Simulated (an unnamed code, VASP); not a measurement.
# Si10BC183 (annealed Voronoi polycrystal of C with 5 % Si on C sites (3 grains at the start)): VASP beside the unnamed code

One calculation is typed for both programs; each brings its own data sets. How far apart do they land? Of the first pair: The structure shown is the start of the unnamed-code relaxation below; VASP solves that cell, so the two are compared at the walk's first step.

Method: plane waves, with VASP 6.6.1 beside it; PBE, in the unnamed code.

## (1) The starting structure

The cell holds 194 atoms: 183 C, 10 Si and 1 B. Its edges and angles: a = 13.252 Å, b = 10.434 Å, c = 11.146 Å, α = 90.0°, β = 90.0°, γ = 90.0°. It derives from C (diamond C). As first built, before any earlier steps moved the atoms or strained the cell (in the runner's words): 3 grains of diamond C (a = 3.566 A), 5 % of C replaced at random by Si at random centres and orientations, cut by Voronoi cells in a periodic box, atoms closer than 1.11 A removed; annealed 10 ps at 2550 K with the Tersoff potential (Tersoff, Phys. Rev. B 39, 5566 (1989)), cooled to 300 K. . Nearest the centre at fractional (0.351, 0.751, 0.446): B194 at 0.00 Å, C60 at 1.57 Å, C67 at 1.64 Å, C83 at 1.66 Å, C77 at 1.81 Å, C84 at 2.55 Å, C68 at 2.61 Å, C182 at 2.63 Å.

## (2) the unnamed code: relaxation, PBE

The unnamed code runs on its default PAW (the set named soft_2) files.

The two programs are compared at the cell with which this relaxation starts, whose forces are those of its first step.

Contents of input.yaml:

```yaml
crystal:
  lattice:
    - [13.25235, 0.0, 0.0]
    - [0.0, 10.43381, 0.0]
    - [0.0, 0.0, 11.14608]
  atoms:
    - { symbol: C, position: [0.99006, 0.19812, 0.52375] }
    - { symbol: C, position: [0.91279, 0.56831, 0.06355] }
[... 8 atom lines left out ...]
    - { symbol: Si, position: [0.00993, 0.49351, 0.94324] }
[... 15 atom lines left out ...]
    - { symbol: C, position: [0.97812, 0.13746, 0.08681] }
[... 30 atom lines left out ...]
    - { symbol: C, position: [0.88841, 0.76557, 0.48864] }
    - { symbol: C, position: [0.81982, 0.5712, 0.87336] }
    - { symbol: C, position: [0.90597, 0.51032, 0.83901] }
    - { symbol: C, position: [0.17798, 0.0521, 0.19412] }
    - { symbol: C, position: [0.1972, 0.96307, 0.09547] }
    - { symbol: C, position: [0.09074, 0.76608, 0.59137] }
    - { symbol: C, position: [0.15833, 0.68702, 0.53345] }
    - { symbol: C, position: [0.38556, 0.81087, 0.5685] }
    - { symbol: B, position: [0.35151, 0.75061, 0.44568] }
    - { symbol: C, position: [0.50293, 0.01738, 0.41395] }
    - { symbol: C, position: [0.50555, 0.88888, 0.34516] }
[... 3 atom lines left out ...]
    - { symbol: C, position: [0.1814, 0.44807, 0.46352] }
[... 1 atom line left out ...]
    - { symbol: C, position: [0.38859, 0.53249, 0.34013] }
[... 1 atom line left out ...]
    - { symbol: C, position: [0.22081, 0.23964, 0.36605] }
    - { symbol: C, position: [0.55484, 0.44024, 0.14924] }
    - { symbol: C, position: [0.38319, 0.40107, 0.3508] }
    - { symbol: C, position: [0.35763, 0.31364, 0.25013] }
    - { symbol: C, position: [0.17626, 0.88022, 0.36468] }
    - { symbol: C, position: [0.50006, 0.00972, 0.13638] }
[... 1 atom line left out ...]
    - { symbol: C, position: [0.40066, 0.82345, 0.31093] }
    - { symbol: C, position: [0.42537, 0.72362, 0.21285] }
    - { symbol: C, position: [0.24584, 0.9987, 0.29784] }
[... 1 atom line left out ...]
    - { symbol: C, position: [0.41709, 0.0575, 0.2165] }
[... 1 atom line left out ...]
    - { symbol: C, position: [0.22668, 0.74333, 0.43202] }
    - { symbol: C, position: [0.20461, 0.64181, 0.33835] }
    - { symbol: C, position: [0.19574, 0.50829, 0.34908] }
[... 4 atom lines left out ...]
    - { symbol: Si, position: [0.6138, 0.79481, 0.14095] }
[... 42 atom lines left out ...]
    - { symbol: C, position: [0.54138, 0.29731, 0.95317] }
[... 4 atom lines left out ...]
    - { symbol: C, position: [0.48562, 0.16881, 0.56887] }
    - { symbol: C, position: [0.56777, 0.35593, 0.67972] }
[... 1 atom line left out ...]
    - { symbol: C, position: [0.49775, 0.2801, 0.47622] }
[... 6 atom lines left out ...]
    - { symbol: C, position: [0.36991, 0.40022, 0.57746] }
    - { symbol: C, position: [0.23578, 0.08644, 0.56905] }
[... 18 atom lines left out ...]
    - { symbol: C, position: [0.92063, 0.85456, 0.75349] }
[... 2 atom lines left out ...]
    - { symbol: C, position: [0.63276, 0.87875, 0.65564] }
    - { symbol: C, position: [0.58238, 0.62396, 0.71004] }
    - { symbol: C, position: [0.767, 0.61731, 0.76482] }
    - { symbol: C, position: [0.59879, 0.83921, 0.88081] }
    - { symbol: C, position: [0.39874, 0.98498, 0.95917] }
    - { symbol: C, position: [0.63739, 0.91433, 0.77865] }
    - { symbol: C, position: [0.50125, 0.7564, 0.87038] }
[... 2 atom lines left out ...]
    - { symbol: C, position: [0.87715, 0.85885, 0.40181] }
[... 7 atom lines left out ...]
    - { symbol: C, position: [0.11828, 0.90908, 0.57529] }
kpoints:
  mp_grid: { grid: [1, 1, 1] }
hamiltonian:
  xc: pbe
scf:
  occupations: { method: fermi_dirac, width: 0.05 }
output:
  forces: true
  eigenvalues: true
relax:
  f_tol: 0.05
  max_steps: 90
```

Started as:

```bash
dft run input.yaml --threads 4 --pin off --max-ram 8192MiB --backend cpu --events-out ev --progress --plain --runs-dir out
```

Numbers of over 12 decimals in the logs are rounded to 6 here.

What it wrote:

```text
Engine: dft, x86_64-unknown-linux-gnu
Pseudopotentials: kind: paw
Pseudopotential: C, paw, valence charge 4, recommended cutoff 420 eV (normal), C.paw
Pseudopotential: Si, paw, valence charge 4, recommended cutoff 420 eV (normal), Si.paw
Pseudopotential: B, paw, valence charge 3, recommended cutoff 420 eV (normal), B.paw
Functional definition: PBE
  parameter kappa = 0.804
  parameter beta = 0.066725
  exchange = pbe_x(kappa = kappa, mu = beta*pi^2/3)
  correlation = pbe_c(beta = beta)
Crystal: 194 atoms, lattice volume = 1541.196 Å³
Basis set: ecut = 420 eV, 30163 PW (Γ), exchange–correlation on 180×144×150 points (8 copies of the dense FFT grid, shifted against one another)
Bands: 582, of which v1, the nominal top of the filled ones, is band 388 counted from 1 (387 counted from 0)
Symmetry: 1 space group operations
Space group: P1 (ITA 1), of the structure as read, at distance tolerance 1.2e-4 Å
k-points: 1
Non-local potential: C, projectors of the file, l = 0: 2, l = 1: 2, l = 2: 1
Non-local potential: Si, projectors of the file, l = 0: 2, l = 1: 2, l = 2: 2
Non-local potential: B, projectors of the file, l = 0: 2, l = 1: 2, l = 2: 1
PAW form: soft (Blöchl's): semilocal exchange-correlation on the pseudo side does not see the compensation charge
PAW one-centre angular grid: C, 110 points (default); XC on 64 Gauss nodes
PAW one-centre angular grid: Si, 110 points (default); XC on 64 Gauss nodes
PAW one-centre angular grid: B, 110 points (default); XC on 64 Gauss nodes
Initial density: superposition of atomic densities (neutral atoms: chi_scale 0, normalization atom), corrected by the library's trained network
Initial wavefunctions: pseudopotential atomic-orbital guess
Functional: x = pbe(κ = 0.804, μ = 0.219515), c = pbe(β = 0.066725)
SCF iter   1: F=—  HF=-52291.038225 eV  |F-HF|=—  |Δ(HF+E_count)|=         —  Δρ=1.39e-2  dr2=5.49e0  ethr=1.77e-3  ⟨swp⟩=6.0  Hψ=2626  notcnv=0  defer=99
preconditioner: auto → LDOS  [metal: Δε(μ)=0.114 eV  Ē_g=14.310 eV  σ=0.050 eV  W_gap=0.43  n_scr=362 (ndim 8)  ℏωp=26.3 eV  f_vac=0.012  D(μ)=19.09/eV (n_scr^D=86)  β→1.0]
SCF iter   2: F=—  HF=-52290.788205 eV  |F-HF|=—  |Δ(HF+E_count)|=   2.50e-1  Δρ=9.12e-3  dr2=2.80e0  ethr=7.08e-4  ⟨swp⟩=2.0  Hψ=907  notcnv=0  defer=173
SCF iter   3: F=—  HF=-52290.289161 eV  |F-HF|=—  |Δ(HF+E_count)|=   4.99e-1  Δρ=3.21e-3  dr2=3.12e-1  ethr=3.61e-4  ⟨swp⟩=2.0  Hψ=789  notcnv=0  defer=173
SCF iter   4: F=—  HF=-52290.236192 eV  |F-HF|=—  |Δ(HF+E_count)|=   5.30e-2  Δρ=9.67e-4  dr2=2.55e-2  ethr=4.02e-5  ⟨swp⟩=2.0  Hψ=727  notcnv=0  defer=173
SCF iter   5: F=—  HF=-52290.233369 eV  |F-HF|=—  |Δ(HF+E_count)|=   2.82e-3  Δρ=4.34e-4  dr2=4.50e-3  ethr=3.29e-6  ⟨swp⟩=2.0  Hψ=868  notcnv=0  defer=173
SCF iter   6: F=—  HF=-52290.233083 eV  |F-HF|=—  |Δ(HF+E_count)|=   2.86e-4  Δρ=2.21e-4  dr2=1.08e-3  ethr=5.80e-7  ⟨swp⟩=2.0  Hψ=631  notcnv=0  defer=173
SCF iter   7: F=—  HF=-52290.232993 eV  |F-HF|=—  |Δ(HF+E_count)|=   9.04e-5  Δρ=1.12e-4  dr2=2.84e-4  ethr=1.39e-7  ⟨swp⟩=2.0  Hψ=711  notcnv=0  defer=173
SCF iter   8: F=—  HF=-52290.232965 eV  |F-HF|=—  |Δ(HF+E_count)|=   2.81e-5  Δρ=5.45e-5  dr2=6.58e-5  ethr=3.66e-8  ⟨swp⟩=3.0  Hψ=890  notcnv=0  defer=173
SCF iter   9: F=-52290.232946 eV  HF=-52290.232959 eV  |F-HF|=1.34e-5  |Δ(HF+E_count)|=   5.97e-6  Δρ=2.74e-5  dr2=1.75e-5  ethr=8.06e-9  ⟨swp⟩=15.0  Hψ=3259  notcnv=0
SCF 1 converged in 9 iterations: F = -52290.232946 eV  dr2 = 1.75e-5
  greatest PAW one-centre occupation: 0.695 electrons in one spin orbital (limit 2), on the C atom at site 7 (counted from 0), in its partial waves of l = 0
relax step   1: F+E_penalty+E_count = -52290.23294553 eV  Δ(F+E_penalty+E_count) = +0.000e0 eV  max|allowed force component| = 1.289e0 eV/Å  Δτ_max = 0.0000 Å  (9 SCF iters, dr2 threshold 6.25e-5 eV, accepted)
Initial density: handed on by an earlier stage of this run
Initial wavefunctions: those handed on with the density
iter 1 solved again at ethr=2.81e-5 eV; its pass at ethr=3.10e-3 eV (dr2=2.18e-1 eV) is discarded
SCF iter   1: F=—  HF=-52290.471386 eV  |F-HF|=—  |Δ(HF+E_count)|=         —  Δρ=4.13e-3  dr2=2.09e-1  ethr=2.81e-5  ⟨swp⟩=2.0  Hψ=1489  notcnv=0  defer=173
preconditioner: auto → LDOS  [metal: Δε(μ)=0.115 eV  Ē_g=14.293 eV  σ=0.050 eV  W_gap=0.43  n_scr=362 (ndim 8)  ℏωp=26.3 eV  f_vac=0.014  D(μ)=22.10/eV (n_scr^D=106)  β→1.0]
SCF iter   2: F=—  HF=-52290.470230 eV  |F-HF|=—  |Δ(HF+E_count)|=   1.16e-3  Δρ=2.27e-3  dr2=1.90e-1  ethr=2.70e-5  ⟨swp⟩=2.0  Hψ=805  notcnv=0  defer=173
SCF iter   3: F=—  HF=-52290.422386 eV  |F-HF|=—  |Δ(HF+E_count)|=   4.78e-2  Δρ=5.11e-4  dr2=7.73e-3  ethr=2.45e-5  ⟨swp⟩=2.0  Hψ=725  notcnv=0  defer=173
SCF iter   4: F=—  HF=-52290.420704 eV  |F-HF|=—  |Δ(HF+E_count)|=   1.68e-3  Δρ=1.45e-4  dr2=4.15e-4  ethr=9.97e-7  ⟨swp⟩=2.0  Hψ=875  notcnv=0  defer=173
[...]
- { symbol: C, position: [0.451375, 0.924014, 0.050449] }
    - { symbol: C, position: [0.219811, 0.744197, 0.430927] }
    - { symbol: C, position: [0.201312, 0.642721, 0.337596] }
    - { symbol: C, position: [0.195328, 0.508914, 0.348495] }
    - { symbol: C, position: [0.203841, 0.437830, 0.241217] }
    - { symbol: C, position: [0.180602, 0.693241, 0.226927] }
    - { symbol: C, position: [0.203951, 0.624147, 0.120340] }
    - { symbol: C, position: [0.572903, 0.936062, 0.228738] }
    - { symbol: Si, position: [0.613973, 0.794647, 0.141455] }
    - { symbol: C, position: [0.469367, 0.781443, 0.097669] }
    - { symbol: C, position: [0.419361, 0.591501, 0.228889] }
    - { symbol: C, position: [0.453971, 0.492489, 0.132617] }
    - { symbol: C, position: [0.380666, 0.368784, 0.129132] }
    - { symbol: C, position: [0.224875, 0.493708, 0.128880] }
    - { symbol: C, position: [0.237045, 0.307693, 0.255122] }
    - { symbol: Si, position: [0.197318, 0.212549, 0.121727] }
    - { symbol: C, position: [0.280340, 0.891404, 0.113428] }
    - { symbol: C, position: [0.051465, 0.854700, 0.188270] }
    - { symbol: C, position: [0.554312, 0.577500, 0.963639] }
    - { symbol: C, position: [0.478604, 0.695087, 0.996265] }
    - { symbol: C, position: [0.300172, 0.424620, 0.047341] }
    - { symbol: C, position: [0.449795, 0.558395, 0.0085959] }
    - { symbol: C, position: [0.379554, 0.476526, 0.945318] }
    - { symbol: C, position: [0.315551, 0.283734, 0.030908] }
    - { symbol: C, position: [0.538080, 0.625825, 0.831991] }
    - { symbol: C, position: [0.642900, 0.357304, 0.974276] }
[...]
- { symbol: Si, position: [0.293027, 0.508851, 0.819708] }
[...]
- { symbol: Si, position: [0.701581, 0.155444, 0.694260] }
[...]
- { symbol: Si, position: [0.312150, 0.880832, 0.869006] }
[...]
- { symbol: C, position: [0.617030, 0.021942, 0.454639] }
    - { symbol: C, position: [0.613647, 0.741617, 0.617259] }
    - { symbol: C, position: [0.422097, 0.937159, 0.604014] }
    - { symbol: C, position: [0.437242, 0.955834, 0.728696] }
    - { symbol: C, position: [0.187575, 0.976450, 0.645285] }
    - { symbol: C, position: [0.431987, 0.042661, 0.518764] }
    - { symbol: C, position: [0.390287, 0.741902, 0.679787] }
    - { symbol: C, position: [0.117076, 0.911015, 0.575104] }
```

Wall time 3 min (4 threads of Intel Xeon Platinum 8259CL at 2.50GHz (Skylake/Cascade Lake), shared host); peak memory 2.6 GiB.

The column dr2 measures how far the density is from self-consistency, as an energy; F and HF (Harris–Foulkes) agree once it is small.

## (3) VASP: single point, PBE, start cell, pair 1

The same cell, functional, mesh and smearing now go to VASP, with its own data sets.

Lines of VASP's logs that name or quote its potential files are left out.

Contents of INCAR:

```
SYSTEM = Si10BC183
PREC = Accurate
ENCUT = 520
EDIFF = 1E-06
NELM = 120
ISMEAR = -1
SIGMA = 0.05
LREAL = Auto
ALGO = Normal
GGA = PE
NBANDS = 523
LORBIT = 11
LWAVE = .FALSE.
LCHARG = .FALSE.
ISIF = 2
LASPH = .TRUE.
GGA_COMPAT = .FALSE.
```

Contents of POSCAR:

```
Si10BC183
1.0
   13.2523500000      0.0000000000      0.0000000000
    0.0000000000     10.4338100000      0.0000000000
    0.0000000000      0.0000000000     11.1460800000
C Si B
183 10 1
Direct
    0.9900583670      0.1981155494      0.5237536425
    0.9127890525      0.5683063042      0.0635470049
[... 8 atom lines left out ...]
    0.5154708410      0.6019373556      0.4528856782
[... 15 atom lines left out ...]
    0.5780710591      0.4982456073      0.4698512840
[... 30 atom lines left out ...]
    0.0907386237      0.7660768214      0.5913738283
    0.1583266364      0.6870165357      0.5334521195
    0.3855618060      0.8108734968      0.5684958299
    0.5029296691      0.0173762029      0.4139482222
    0.5055480726      0.8888795176      0.3451617071
    0.3779782454      0.6002697001      0.6895338989
    0.3660105566      0.5322312751      0.5727305026
    0.1519428630      0.5425726556      0.5514943370
    0.1814017891      0.4480721807      0.4635172186
    0.3977332322      0.6053685087      0.4569319438
    0.3885876844      0.5324900492      0.3401285474
[... 3 atom lines left out ...]
    0.3831924149      0.4010711332      0.3507959749
[... 1 atom line left out ...]
    0.1762630779      0.8802153767      0.3646842657
[... 1 atom line left out ...]
    0.3376684135      0.9348454687      0.2378055783
    0.4006610148      0.8234480022      0.3109344272
    0.4253736130      0.7236186973      0.2128461307
    0.2458431901      0.9986955868      0.2978356516
    0.1331386509      0.8125986576      0.2545199747
    0.4170882900      0.0574957758      0.2164976386
[... 1 atom line left out ...]
    0.2266767781      0.7433334515      0.4320173550
    0.2046127668      0.6418077385      0.3383521382
    0.1957388690      0.5082898769      0.3490823680
[... 1 atom line left out ...]
    0.1830316887      0.6935433940      0.2282506496
[... 1 atom line left out ...]
    0.5724720521      0.9359476548      0.2288427860
    0.4689809732      0.7816416055      0.0981331553
    0.4180013356      0.5910209214      0.2282327060
[... 4 atom lines left out ...]
    0.2806068358      0.8901158829      0.1143810201
[... 42 atom lines left out ...]
    0.3207808426      0.0820026433      0.4896609391
[... 4 atom lines left out ...]
    0.3699117515      0.4002181370      0.5774586222
    0.2357770509      0.0864401403      0.5690520793
[... 1 atom line left out ...]
    0.4796205956      0.5509301013      0.7405473494
[... 6 atom lines left out ...]
    0.1042984829      0.9552215346      0.4462106857
    0.2873377175      0.1208954351      0.3666131950
[... 18 atom lines left out ...]
    0.4232607802      0.8196526485      0.7797898454
[... 2 atom lines left out ...]
    0.6140495837      0.7429213298      0.6176700688
    0.4205216433      0.9363214396      0.5998162583
    0.4345870732      0.9549531763      0.7249544234
    0.1873403585      0.9751567261      0.6456081421
    0.4312367241      0.0438574212      0.5174644359
    0.3889423385      0.7400939829      0.6768209092
    0.1182809087      0.9090830675      0.5752874553
[... 2 atom lines left out ...]
    0.5734530102      0.7648021193      0.4470002010
[... 7 atom lines left out ...]
    0.3515074685      0.7506078796      0.4456813517
```

Contents of KPOINTS:

```
Automatic mesh
0
Gamma
1 1 1
0 0 0
```

PAW data sets: C, Si and B (PBE family, release 64).

Started as:

```bash
export OMP_NUM_THREADS=3
mpirun -np 1 vasp_gam
```

What it wrote:

```text
[banner, memory and clock lines left out]
running    1 mpi-ranks, on    1 nodes
[...]
Offloading initialized ...    1 GPUs detected
[...]
LDA part: xc-table for (Slater+PW92), standard interpolation
 POSCAR, INCAR and KPOINTS ok, starting setup
[...]
entering main loop
       N       E                     dE             d eps       ncg     rms          rms(c)
DAV:   1     0.527355501644E+04    0.52736E+04   -0.45292E+05  1054   0.149E+03
DAV:   2    -0.115127966246E+04   -0.64248E+04   -0.60365E+04  1297   0.337E+02
DAV:   3    -0.168139470436E+04   -0.53012E+03   -0.51336E+03  1284   0.928E+01
DAV:   4    -0.169726919780E+04   -0.15874E+02   -0.15714E+02  1236   0.171E+01
[...]
DAV:  19    -0.160323587532E+04   -0.59416E-05   -0.16418E-05  1196   0.619E-03    0.545E-03
DAV:  20    -0.160323587664E+04   -0.13138E-05   -0.39166E-06   980   0.296E-03    0.256E-03
DAV:  21    -0.160323587683E+04   -0.19054E-06   -0.73035E-07   748   0.131E-03
   1 F= -.16032359E+04 E0= -.16031450E+04  d E =-.181691E+00
```

OUTCAR, selected parts (step 3):

```text
  FREE ENERGIE OF THE ION-ELECTRON SYSTEM (eV)
  ---------------------------------------------------
  free  energy   TOTEN  =     -1603.2358768285 eV

  energy  without entropy=    -1603.0541859858  energy(sigma->0) =    -1603.14503141
```

This run has no spin polarisation. Its electron count is odd, so without a moment it is a metal by construction.

## (4) Differences

Known differences besides the potentials themselves: the cutoff is 420 eV in the unnamed code and 520 eV in VASP (PREC = Accurate, projectors in real space). Total energies have different zeros and are not compared.

Forces on 10 of the 194 atoms, those with the largest forces and the largest differences (eV/Å; atoms numbered as in POSCAR):

| atom | unnamed code x, y, z | VASP x, y, z |
| --- | --- | --- |
| C60 | 0.404, 0.954, 1.187 | 0.386, 0.937, 1.137 |
| C64 | 0.351, -0.137, -0.336 | 0.339, -0.108, -0.346 |
| C67 | 0.202, -1.065, 0.110 | 0.180, -1.043, 0.125 |
| C83 | -1.289, -0.170, 0.115 | -1.278, -0.150, 0.133 |
| C100 | 0.049, -0.005, 0.021 | 0.015, 0.053, 0.000 |
| C103 | -0.009, -0.007, 0.009 | -0.024, -0.083, 0.003 |
| C134 | -0.045, -0.021, -0.054 | -0.039, -0.045, -0.119 |
| C178 | -0.021, -0.360, 0.471 | -0.017, -0.355, 0.459 |
| C182 | 0.168, 0.484, 0.314 | 0.154, 0.467, 0.320 |
| B194 | -0.043, 0.393, -1.183 | -0.045, 0.397, -1.191 |

The forces differ by 19 meV/Å r.m.s., which is 14.2 % of the r.m.s. force of 0.136 eV/Å (both taken over all components).

(Continued in part 2 of 2.)

[Lines on the potential files, build, host, timing and source positions are cut from VASP's logs without a mark.]

[Logs are printed without paths, hosts, clocks, repeated set-up lines and the standing remarks that a program may print on its own settings, such as how far it seeks lower states.]

[Hosts, paths, dates, database ids (printed as entryN), source tags and the programs' standing remarks are cut or masked in the printed files.]

[VASP runs that did not converge can be left out without a line of their own.]
